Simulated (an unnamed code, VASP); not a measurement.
**SnSb: VASP beside the unnamed code**

Aim: how closely do two programs agree when they are given the same cell, functional and k mesh? The cell is taken from a series of runs on this material, whose earlier steps may have relaxed, scaled, displaced or heated it; both programs get it as it stands. Other levels of theory on this material are compared in a session of their own.

Program: the unnamed code. Level of theory: plane waves, with VASP 6.6.1 beside it; PBEsol. Results are calculated unless marked as measured.

### Step 1. The structure

Symmetry: F-43m, No. 216, cubic system. Conventional cell: a = 6.772 Å, b = 6.772 Å, c = 6.772 Å, α = 90.00°, β = 90.00°, γ = 90.00°. Sn has 4 Sb at 2.93 Å nearest. Nearest to Sb lie 4 Sn at 2.93 Å. Farther neighbours are not listed.

As a file:

```
Sn Sb
1.0
     0.00000    3.38590    3.38590
     3.38590    0.00000    3.38590
     3.38590    3.38590    0.00000
Sn Sb
1 1
Direct
  0.00000 0.00000 0.00000
  0.75000 0.75000 0.75000
```

### Step 2. VASP: zone-centre phonons, PBEsol

Second derivatives magnify differences that forces hide, and they need a tight electronic threshold.

Lines of VASP's logs that name or quote its potential files are left out.

Contents of INCAR:

```
SYSTEM = SnSb
PREC = Accurate
ENCUT = 500
EDIFF = 1E-08
NELM = 120
ISMEAR = 1
SIGMA = 0.2
LREAL = .FALSE.
ALGO = Normal
GGA = PS
NBANDS = 15
LORBIT = 11
LWAVE = .FALSE.
LCHARG = .FALSE.
ISIF = 2
IBRION = 8
LASPH = .TRUE.
GGA_COMPAT = .FALSE.
KPAR = 2
```

Contents of POSCAR:

```
SnSb
1.0
    0.0000000000      3.3859000584      3.3859000584
    3.3859000584      0.0000000000      3.3859000584
    3.3859000584      3.3859000584      0.0000000000
Sn Sb
1 1
Direct
    0.0000000000      0.0000000000      0.0000000000
    0.7500000000      0.7500000000      0.7500000000
```

Contents of KPOINTS:

```
Automatic mesh
0
Gamma
12 12 12
0 0 0
```

The projector-augmented-wave data sets are Sn_d and Sb (PBE family, release 64).

Command:

```console
$ mpirun -np 2 vasp_std
```

Numbers of over 12 decimals in the logs are rounded to 6 here.

Log:

```text
[banner, memory and clock lines left out]
running    2 mpi-ranks, on    1 nodes
 distrk:  each k-point on    1 cores,    2 groups
 distr:  one band on    1 cores,    1 groups

 POSCAR found type information on POSCAR SnSb
 POSCAR found :  2 types and       2 ions
|                                                                             |
|               ----> ADVICE to this user running VASP <----                  |
|                                                                             |
|     You enforced a specific xc type in the INCAR file but a different       |
|     [... a line on the potential file left out ...]
|     I HOPE YOU KNOW WHAT YOU ARE DOING!                                     |
|                                                                             |

 LDA part: xc-table for (Slater+PW92), standard interpolation
 POSCAR, INCAR and KPOINTS ok, starting setup
 FFT: planning ... GRIDC
 FFT: planning ... GRID_SOFT
 FFT: planning ... GRID
 WAVECAR not read
 entering main loop
       N       E                     dE             d eps       ncg     rms          rms(c)
DAV:   1     0.111257174454E+03    0.11126E+03   -0.85612E+03  2160   0.124E+03
DAV:   2     0.883547656719E+00   -0.11037E+03   -0.10836E+03  2321   0.317E+02
DAV:   3    -0.813657643320E+01   -0.90201E+01   -0.89088E+01  2741   0.882E+01
DAV:   4    -0.837114180674E+01   -0.23457E+00   -0.23449E+00  2546   0.158E+01
DAV:   5    -0.838111489151E+01   -0.99731E-02   -0.99729E-02  3236   0.304E+00    0.268E+00
DAV:   6    -0.832709908846E+01    0.54016E-01   -0.58698E-02  2749   0.228E+00    0.157E+00
DAV:   7    -0.830823775568E+01    0.18861E-01   -0.40792E-02  2622   0.151E+00    0.334E-01
DAV:   8    -0.830780365182E+01    0.43410E-03   -0.39690E-03  2897   0.586E-01    0.108E-01
DAV:   9    -0.830796540409E+01   -0.16175E-03   -0.36070E-04  2489   0.135E-01    0.287E-02
DAV:  10    -0.830798022307E+01   -0.14819E-04   -0.22412E-05  2861   0.354E-02    0.996E-03
DAV:  11    -0.830799175264E+01   -0.11530E-04   -0.19007E-05  2384   0.340E-02    0.661E-03
DAV:  12    -0.830799152538E+01    0.22727E-06   -0.11900E-06  2825   0.124E-02    0.115E-03
DAV:  13    -0.830799162443E+01   -0.99049E-07   -0.23599E-07  2637   0.461E-03    0.900E-04
DAV:  14    -0.830799164088E+01   -0.16459E-07   -0.24081E-08  2563   0.943E-04    0.130E-04
DAV:  15    -0.830799166235E+01   -0.21463E-07   -0.31920E-09  1605   0.685E-04    0.433E-05
DAV:  16    -0.830799166551E+01   -0.31678E-08   -0.51425E-10  1388   0.190E-04
   1 F= -.83079917E+01 E0= -.83070500E+01  d E =-.282490E-02
 Linear response reoptimize wavefunctions to high precision
DAV:   1    -0.830799166254E+01    0.29745E-08   -0.25112E-10  1829   0.150E-04
DAV:   2    -0.830799166255E+01   -0.10914E-10   -0.44857E-11  1262   0.635E-05
 Linear response DOF=           2
 Linear response progress:
  Degree of freedom:   1/  2
       N       E                     dE             d eps       ncg     rms          rms(c)
RMM:   1    -0.215594532039E+00   -0.21559E+00    0.44297E-01 10011   0.117E+01
RMM:   2    -0.221492652079E+00   -0.58981E-02   -0.15834E-02 14998   0.103E+00    0.523E-02
RMM:   3    -0.221719247748E+00   -0.22660E-03   -0.13721E-03 16422   0.303E-01    0.213E-02
RMM:   4    -0.221713805192E+00    0.54426E-05   -0.10127E-04 16853   0.905E-02    0.127E-02
RMM:   5    -0.221728347207E+00   -0.14542E-04   -0.13129E-05 16314   0.304E-02    0.321E-03
RMM:   6    -0.221725997707E+00    0.23495E-05    0.47060E-07 17016   0.103E-02    0.146E-03
RMM:   7    -0.221721670348E+00    0.43274E-05    0.10095E-06 16338   0.364E-03    0.158E-04
RMM:   8    -0.221720237440E+00    0.14329E-05    0.94917E-07 17214   0.143E-03    0.965E-05
RMM:   9    -0.221719373404E+00    0.86404E-06    0.83694E-07 16626   0.564E-04    0.515E-05
RMM:  10    -0.221719390796E+00   -0.17392E-07    0.41872E-07 17961   0.261E-04    0.141E-05
RMM:  11    -0.221719381973E+00    0.88234E-08    0.34794E-07 17929   0.123E-04    0.123E-05
RMM:  12    -0.221719414118E+00   -0.32145E-07    0.17348E-07 18230   0.638E-05    0.168E-05
RMM:  13    -0.221719379323E+00    0.34795E-07    0.10350E-07 16950   0.387E-05    0.731E-06
RMM:  14    -0.221719356171E+00    0.23152E-07    0.42530E-08 17324   0.218E-05    0.450E-06
RMM:  15    -0.221719327665E+00    0.28506E-07    0.29168E-08 15716   0.136E-05    0.199E-06
RMM:  16    -0.221719305687E+00    0.21978E-07    0.61494E-09 16262   0.975E-06    0.868E-07
RMM:  17    -0.221719313116E+00   -0.74292E-08    0.10103E-08 11262   0.630E-06    0.171E-07
 first order change of Fermi-energy   0.37492E-03
 force on displaced ion       1 direction 1 :  -4.172  -0.000  -0.000
 Linear response progress:
  Degree of freedom:   2/  2
       N       E                     dE             d eps       ncg     rms          rms(c)
RMM:   1    -0.277875798607E-01   -0.27788E-01    0.28132E-02 15571   0.119E+00
RMM:   2    -0.266838568767E-01    0.11037E-02   -0.23418E-03 14203   0.283E-01    0.460E-02
RMM:   3    -0.267304233342E-01   -0.46566E-04   -0.15058E-04 16068   0.817E-02    0.235E-02
RMM:   4    -0.268027082532E-01   -0.72285E-04   -0.30945E-05 16005   0.327E-02    0.424E-03
RMM:   5    -0.267977332337E-01    0.49750E-05   -0.27660E-06 16520   0.747E-03    0.158E-03
RMM:   6    -0.267895449707E-01    0.81883E-05    0.24775E-08 16253   0.196E-03    0.558E-04
RMM:   7    -0.267885367500E-01    0.10082E-05    0.20424E-07 16095   0.632E-04    0.892E-05
RMM:   8    -0.267888318042E-01   -0.29505E-06    0.45956E-08 16545   0.204E-04    0.405E-05
RMM:   9    -0.267889311331E-01   -0.99329E-07   -0.18757E-08 16557   0.777E-05    0.192E-05
RMM:  10    -0.267889729026E-01   -0.41769E-07   -0.27652E-09 17540   0.227E-05    0.255E-06
RMM:  11    -0.267889585273E-01    0.14375E-07   -0.11194E-08 16646   0.791E-06    0.841E-07
RMM:  12    -0.267889590997E-01   -0.57236E-09   -0.61393E-09 14996   0.305E-06    0.287E-07
 first order change of Fermi-energy  -0.23003E-03
 force on displaced ion       2 direction 1 :  -4.150  -0.000  -0.000
 Linear response finished
```

OUTCAR, selected parts (step 2):

```text
ion  position               nearest neighbor table
   1  0.000  0.000  0.000-   2 2.93   2 2.93   2 2.93   2 2.93
   2  0.750  0.750  0.750-   1 2.93   1 2.93   1 2.93   1 2.93

  LATTYP: Found a face centered cubic cell.
 ALAT       =     6.7718001168

 Subroutine GETGRP returns: Found 24 space group operations
 (whereof 24 operations were pure point group operations)

The static configuration has the point symmetry T_d .

 Found     72 irreducible k-points:

   k-points           NKPTS =     72   k-points in BZ     NKDIM =     72   number of bands    NBANDS=     15

   dimension x,y,z NGX =    36 NGY =   36 NGZ =   36
   dimension x,y,z NGXF=    72 NGYF=   72 NGZF=   72

   ENCUT  =  500.0 eV  36.75 Ry    6.06 a.u.   8.73  8.73  8.73*2*pi/ulx,y,z

   NELECT =      19.0000    total number of electrons

 k-points in reciprocal lattice and weights: Automatic mesh
   0.00000000  0.00000000  0.00000000       0.001
   0.08333333  0.00000000  0.00000000       0.005
   0.16666667  0.00000000  0.00000000       0.005
   0.25000000  0.00000000  0.00000000       0.005
   0.33333333  0.00000000  0.00000000       0.005
   0.41666667  0.00000000  0.00000000       0.005
   0.50000000  0.00000000  0.00000000       0.002
   0.08333333  0.08333333  0.00000000       0.003
   0.16666667  0.08333333  0.00000000       0.014
[...]
-0.33333333  0.50000000  0.16666667       0.007
  -0.25000000  0.50000000  0.25000000       0.003

 average (electrostatic) potential at core
       1-102.4402       2 -87.9838

  Total        0.0040411      0.0040411      0.0040411      0.0000000      0.0000000     -0.0000000
  in kB        0.0833980      0.0833980      0.0833980      0.0000000      0.0000000     -0.0000000
  external PRESSURE =       0.0833980 kB  Pullay stress =       0.0000000 kB

  energy-cutoff  :      500.00
  volume of cell :       77.63
      direct lattice vectors                 reciprocal lattice vectors
     0.000000000  3.385900058  3.385900058    -0.147671222  0.147671222  0.147671222
     3.385900058  0.000000000  3.385900058     0.147671222 -0.147671222  0.147671222
     3.385900058  3.385900058  0.000000000     0.147671222  0.147671222 -0.147671222

 POSITION                                       TOTAL-FORCE (eV/Angst)
 -----------------------------------------------------------------------------------
      0.00000      0.00000      0.00000        -0.000000     -0.000000     -0.000000
      5.07885      5.07885      5.07885         0.000000      0.000000      0.000000
 -----------------------------------------------------------------------------------
    total drift:                                0.000000      0.000000      0.000000

 Eigenvectors and eigenvalues of the dynamical matrix
 ----------------------------------------------------

   1 f  =    4.113458 THz    25.845620 2PiTHz  137.210195 cm-1    17.011888 meV
             X         Y         Z           dx          dy          dz
      0.000000  0.000000  0.000000     0.446002   -0.240528    0.500883
      5.078850  5.078850  5.078850    -0.439224    0.236873   -0.493272

   2 f  =    4.113458 THz    25.845620 2PiTHz  137.210195 cm-1    17.011888 meV
             X         Y         Z           dx          dy          dz
      0.000000  0.000000  0.000000     0.532121    0.000000   -0.473817
      5.078850  5.078850  5.078850    -0.524035   -0.000000    0.466617

   3 f  =    4.113458 THz    25.845620 2PiTHz  137.210195 cm-1    17.011888 meV
             X         Y         Z           dx          dy          dz
      0.000000  0.000000  0.000000     0.159953    0.670673    0.179636
      5.078850  5.078850  5.078850    -0.157522   -0.660481   -0.176906

   4 f/i=    0.005490 THz     0.034492 2PiTHz    0.183113 cm-1     0.022703 meV
             X         Y         Z           dx          dy          dz
      0.000000  0.000000  0.000000    -0.205234    0.468146    0.480690
      5.078850  5.078850  5.078850    -0.208401    0.475370    0.488107

   5 f/i=    0.005490 THz     0.034492 2PiTHz    0.183113 cm-1     0.022703 meV
             X         Y         Z           dx          dy          dz
      0.000000  0.000000  0.000000     0.347048   -0.356152    0.495033
      5.078850  5.078850  5.078850     0.352403   -0.361647    0.502672

   6 f/i=    0.005490 THz     0.034492 2PiTHz    0.183113 cm-1     0.022703 meV
             X         Y         Z           dx          dy          dz
      0.000000  0.000000  0.000000    -0.574265   -0.382544    0.127374
      5.078850  5.078850  5.078850    -0.583126   -0.388446    0.129339

 ELASTIC MODULI CONTR FROM IONIC RELAXATION (kBar)
 Direction    XX          YY          ZZ          XY          YZ          ZX
 --------------------------------------------------------------------------------
 XX          -0.0000     -0.0000     -0.0000      0.0000      0.0000     -0.0000
 YY          -0.0000     -0.0000     -0.0000      0.0000      0.0000      0.0000
 ZZ          -0.0000     -0.0000     -0.0000      0.0000      0.0000     -0.0000
 XY           0.0000      0.0000      0.0000   -382.9207      0.0000      0.0000
 YZ           0.0000      0.0000      0.0000      0.0000   -382.9207      0.0000
 ZX          -0.0000      0.0000     -0.0000      0.0000      0.0000   -382.9207
 --------------------------------------------------------------------------------
```

[end of part 1 of 2]

[Lines on the potential files, build, host, timing and source positions are cut from VASP's logs without a mark.]

[Logs are printed without paths, hosts, clocks, repeated set-up lines and the standing remarks that a program may print on its own settings, such as how far it seeks lower states.]

[Hosts, paths, dates, database ids (printed as entryN), source tags and the programs' standing remarks are cut or masked in the printed files.]

[VASP runs that did not converge can be left out without a line of their own.]
